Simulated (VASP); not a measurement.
# AgPdI3O9 (P1) in VASP: single point with PBEsol

Aim: the single point of AgPdI3O9 with PBEsol.

Everything below comes from runs of VASP 6.6.1. Logs are shortened: lines on timing, memory, paths and dates and some standing lists are left out, and cuts for length are marked.

### Step 1. The cell of the first run

The typed cell holds 28 atoms: a = 7.623 Å, b = 8.361 Å, c = 8.963 Å, α = 62.87°, β = 76.42°, γ = 82.23°.

### Step 2. Single point, PBEsol

The input, INCAR:

```
ALGO     = Normal         # electronic algorithm
EDIFF    = 1E-6           # SCF threshold, eV
ENCUT    = 520            # plane-wave cutoff, eV
GGA      = PS             # functional
ISIF     = 2              # what is computed and relaxed
ISMEAR   = -1             # smearing method
LASPH    = T              # aspherical terms in the spheres
LCHARG   = F              # write CHGCAR
LREAL    = Auto         
LWAVE    = F              # write WAVECAR
NBANDS   = 116            # bands
NELM     = 60             # most SCF steps
PREC     = Accurate       # precision mode
SIGMA    = 0.05           # smearing width, eV
```

The input, KPOINTS:

```
k-points
0
Gamma
  2 2 2
```

The input, POSCAR:

```
AgPdI3O9
1.0
    7.6228390000      0.0000000000      0.0000000000
    1.1307360000      8.2838060000      0.0000000000
    2.1042270000      3.8383760000      7.8216260000
Ag Pd I O
2 2 6 18
Direct
    0.3650588985      0.1833732199      0.1550061330
    0.5770384466      0.8968197101      0.8238951850
    0.0344162066     -0.0046800728      0.4891310323
   -0.0074386371      0.0107468614     -0.0058683450
    0.2928786634      0.1862523217      0.5953877109
    0.7263368703      0.7982482647      0.4118580970
    0.2865622283      0.6429175558      0.7420835514
    0.7293406274      0.3133809875      0.2731657075
    0.6922759578      0.2808603919      0.7923160734
    0.2920271928      0.7191947580      0.2190848808
    0.1760036908      0.2020532632      0.4227126176
    0.8732042808      0.7979743360      0.5579274693
    0.0809647871      0.1916255273      0.7508413212
    0.9328652558      0.7830799154      0.2337493508
    0.3147018199      0.4294629555      0.4988860373
    0.6764639906      0.5656103669      0.5143303963
    0.1488160066      0.8745427404      0.6873890416
    0.9390176651      0.1602636083      0.2580537602
    0.2095280793      0.5657854587     -0.0295846414
    0.6716180697      0.4054085251      1.0585139203
    0.4861861151      0.7486698086      0.7190448636
    0.5828843345      0.1398478139      0.3778753932
    0.7350869703      0.0638158728      0.9793104401
    0.2377376581      0.9277050960      0.0231793236
    0.6743192115      0.1726291205      0.6519616254
    0.3556412025      0.8435373808      0.3195882800
    0.4572457373      0.3333824308      0.8541957900
    0.5045959249      0.6827388945      0.1066658007
```

Potentials or basis: VASP PAW PBE potentials, release 64 (Ag, Pd, I, O).

On the command line:

```
$ cat potpaw_PBE.64/Ag/POTCAR potpaw_PBE.64/Pd/POTCAR potpaw_PBE.64/I/POTCAR potpaw_PBE.64/O/POTCAR > POTCAR
$ mpirun -np 1 vasp_std > vasp.out
```

OUTCAR:

```text
EDIFF = 1E-6
   ENCUT = 520
   GGA = PS
   ISIF = 2
   ISMEAR = -1
   LASPH = T
   LREAL = Auto
   NELM = 60
   PREC = Accurate

 ion  position               nearest neighbor table
   1  0.365  0.183  0.155-  27 2.37  26 2.54  11 2.55  22 2.76   3 3.32   9 3.43
   2  0.577  0.897  0.824-  21 2.12  25 2.22  28 2.32   5 3.30   9 3.31  10 3.45
   3  0.034  0.995  0.489-  11 1.94  17 1.95  12 1.97  18 2.13   5 3.23   1 3.32   6 3.40   7 3.45
                             8 3.46
   4  0.993  0.011  0.994-  24 1.94  23 1.97  13 2.02  14 2.12   9 3.23  10 3.38
   5  0.293  0.186  0.595-  15 1.82  13 1.88  11 1.91  17 2.66  22 2.70   3 3.23   2 3.30
   6  0.726  0.798  0.412-  16 1.78  12 1.91  14 2.00   3 3.40
   7  0.287  0.643  0.742-  21 1.79  19 1.81  17 1.98  27 2.59   3 3.45
   8  0.729  0.313  0.273-  22 1.71  20 1.86  18 1.93   3 3.46
   9  0.692  0.281  0.792-  27 1.80  23 1.88  25 1.89  16 2.56   4 3.23   2 3.31   1 3.43
  10  0.292  0.719  0.219-  28 1.76  26 1.82  24 1.91  15 2.60  14 2.70   4 3.38   2 3.45
  11  0.176  0.202  0.423-   5 1.91   3 1.94   1 2.55
  12  0.873  0.798  0.558-   6 1.91   3 1.97
  13  0.081  0.192  0.751-   5 1.88   4 2.02
  14  0.933  0.783  0.234-   6 2.00   4 2.12  10 2.70
  15  0.315  0.429  0.499-   5 1.82  10 2.60
  16  0.676  0.566  0.514-   6 1.78   9 2.56
  17  0.149  0.875  0.687-   3 1.95   7 1.98   5 2.66
  18  0.939  0.160  0.258-   8 1.93   3 2.13
  19  0.210  0.566  0.970-   7 1.81
  20  0.672  0.405  0.059-   8 1.86
  21  0.486  0.749  0.719-   7 1.79   2 2.12
  22  0.583  0.140  0.378-   8 1.71   5 2.70   1 2.76
  23  0.735  0.064  0.979-   9 1.88   4 1.97
  24  0.238  0.928  0.023-  10 1.91   4 1.94
  25  0.674  0.173  0.652-   9 1.89   2 2.22
  26  0.356  0.844  0.320-  10 1.82   1 2.54
  27  0.457  0.333  0.854-   9 1.80   1 2.37   7 2.59
  28  0.505  0.683  0.107-  10 1.76   2 2.32

  LATTYP: Found a triclinic cell.
 ALAT       =    24.4122125704
 B/A-ratio  =     0.6704110107
 C/A-ratio  =     1.3153599934
 COS(alpha) =     0.0036478149
 COS(beta)  =     0.5916044760
 COS(gamma) =     0.8074613667

  Lattice vectors:

 A1 = (  10.8799790000, -20.4059880000,  -7.8216260000)
 A2 = (  14.1149420000,  -8.2838060000,   0.0000000000)
 A3 = ( -14.0927650000, -24.2443640000, -15.6432520000)

Analysis of symmetry for initial positions (statically):
=====================================================================
 Subroutine PRICEL returns:
 Original cell was already a primitive cell.

 Routine SETGRP: Setting up the symmetry group for a
 triclinic supercell.

 Subroutine GETGRP returns: Found  1 space group operations
 (whereof  1 operations were pure point group operations)
[... 158 lines left out ...]
   ISYM   =      2    0-nonsym 1-usesym 2-fastsym
   POTIM  = 0.5000    time-step for ionic-motion
   TEBEG  =    0.0;   TEEND  =   0.0 temperature during run
   PSTRESS=    0.0 pullay stress
   NELECT =     192.0000    total number of electrons
   NUPDOWN=      -1.0000    fix difference up-down
   EMIN   =  10.00;   EMAX   =-10.00  energy-range for DOS
   EFERMI =   0.00;   METHOD = LEGACY
   ISMEAR =    -1;   SIGMA  =   0.05  broadening in eV -4-tet -1-fermi 0-gaus
   EFERMI_NEDOS =   21; number of points for ismear=-14 and -15
   IALGO  =     38    algorithm
   IMIX   =      4    mixing-type and parameters
     AMIX     =   0.40;   BMIX     =  1.00
     AMIX_MAG =   1.60;   BMIX_MAG =  1.00
  volume/ion in A,a.u.               =      17.64       119.04
  Fermi-wavevector in a.u.,A,eV,Ry     =   1.194797  2.257838 19.422848  1.427539
  Thomas-Fermi vector in A             =   2.330778
   LORBIT       =      0    0 simple, 1 ext, 2 COOP (PROOUT), +10 PAW based schemes
   GGA     = PS    functional components
   LHFCALC =     F    Hartree Fock is set to
   AEXX    =    0.0000 exact exchange contribution
   IVDW    =     0    specifies the selected vdW correction
   LEPSILON=     F    determine dielectric tensor
   LRPA    =     F    only Hartree local field effects (RPA)
 non-spin polarized calculation
  energy-cutoff  :      520.00
  volume of cell :      493.91
 maximum number of plane-waves:     13338
 NGX is ok and might be reduce to    60
   NGX = 29   NGY = 31   NGZ = 33

 number of electron     191.9999991 magnetization

 Free energy of the ion-electron system (eV)
  ---------------------------------------------------
  ext. energy  EPLUGINS =         0.00000000
  ---------------------------------------------------
  free energy    TOTEN  =      -129.70275058 eV

  energy without entropy =     -129.70274965  energy(sigma->0) =     -129.70275011

 E-fermi :   3.6974     XC(G=0):  -9.2631

 val. band max:        2.9451897186   @ k =   0.0000   0.0000   0.0000
 cond. band min:       4.4150389404   @ k =   0.0000   0.0000   0.5000
 fundamental gap:      1.4698492218
 Fermi energy:         3.6973904889

 k-point     1 :       0.0000    0.0000    0.0000
  band No.  band energies     occupation
      1     -18.5032      2.00000
      2     -18.1869      2.00000
      3     -17.9335      2.00000
      4     -17.8366      2.00000
      5     -17.7950      2.00000
      6     -17.6724      2.00000
[... 877 lines left out ...]
    107       6.1669      0.00000
    108       6.4268      0.00000
 [bands above 108 left out]

------------------------ aborting loop because EDIFF is reached ----------------------------------------

  FORCE on cell =-STRESS in cart. coord.  units (eV):
  Direction    XX          YY          ZZ          XY          YZ          ZX
  --------------------------------------------------------------------------------------
  -------------------------------------------------------------------------------------
  Total        2.8807624     -2.9429903    -14.0636894      5.3782700     -2.3635736     -6.0345825
  in kB        9.3448926     -9.5467534    -45.6211404     17.4465463     -7.6671859    -19.5755556
  external PRESSURE =     -15.2743337 kB  Pullay stress =       0.0000000 kB

 VOLUME and BASIS-vectors are now :
 -----------------------------------------------------------------------------
  energy-cutoff  :      520.00
  volume of cell :      493.91
      direct lattice vectors                 reciprocal lattice vectors
     7.622839000  0.000000000  0.000000000     0.131184720 -0.017906659 -0.026504712
     1.130736000  8.283806000  0.000000000     0.000000000  0.120717458 -0.059240750
     2.104227000  3.838376000  7.821626000     0.000000000  0.000000000  0.127850654

 POSITION                                       TOTAL-FORCE (eV/Angst)
 -----------------------------------------------------------------------------------
      3.31630      2.11400      1.21240        -0.094667     -0.052998      0.139795
      7.14640     10.59150      6.44420         0.401547      0.377865      0.571775
      2.41704     10.12251      3.82580        -1.123018      0.649604     -1.598079
      9.67017      3.90488      7.77573         0.445547     -1.296064      1.050514
      3.69600      3.82820      4.65690        -0.813420      0.540511      0.249016
      7.30600      8.19340      3.22140         2.150055      0.152987     -1.075933
[... 20 lines left out ...]
      5.65990      6.04040      6.68120        -0.872553     -0.067983      0.602142
      4.84290      6.06510      0.83430         1.260567     -0.436615     -0.645584
 -----------------------------------------------------------------------------------
    total drift:                                0.002133     -0.013906     -0.000527

  FREE ENERGIE OF THE ION-ELECTRON SYSTEM (eV)
  ---------------------------------------------------
  free  energy   TOTEN  =      -129.7027505765 eV

  energy  without entropy=     -129.7027496462  energy(sigma->0) =     -129.70275011
```

Run time: 32 min. Hardware: 1 thread of Intel Xeon 8259CL, shared host; peak memory 0.76 GiB.

What came out:

```yaml
Free_energy: -129.7028 eV
Pressure: -1.5 GPa
Largest_force: 5.252 eV/Å
Band_gap_on_the_k_mesh: 1.47 eV
```

Forces in eV/Å, atoms in the order of the input:
```
Ag  -0.095 -0.053  0.140
Ag   0.402  0.378  0.572
Pd  -1.123  0.650 -1.598
Pd   0.446 -1.296  1.051
I   -0.813  0.541  0.249
I    2.150  0.153 -1.076
I   -1.572  0.961  1.454
I    3.034  1.902 -3.842
I    1.273 -0.640 -1.072
I   -1.568  0.778  0.010
O    0.714  0.205  0.011
O   -0.859 -0.710 -0.218
O   -0.139  0.223  0.126
O   -1.378  1.384  0.453
O    0.313 -0.572  0.058
O   -0.020 -0.613  0.209
O    0.313 -0.884  0.298
O   -0.397  0.270  0.696
O   -0.139 -0.574 -0.729
O    0.981 -0.509  1.349
O    1.292 -0.192 -1.144
O   -3.457 -2.454  2.410
O   -0.949  0.267 -0.251
O    0.791  0.044 -0.192
O    0.111  0.854  0.724
O    0.303  0.394  0.357
O   -0.873 -0.068  0.602
O    1.261 -0.437 -0.646
```

Caveat: the k points lie up to 0.42 Å⁻¹ apart; the PAW data sets were made with another functional, which shifts forces and pressure a little; spin-orbit coupling is left out, which moves the levels of the heavy elements.
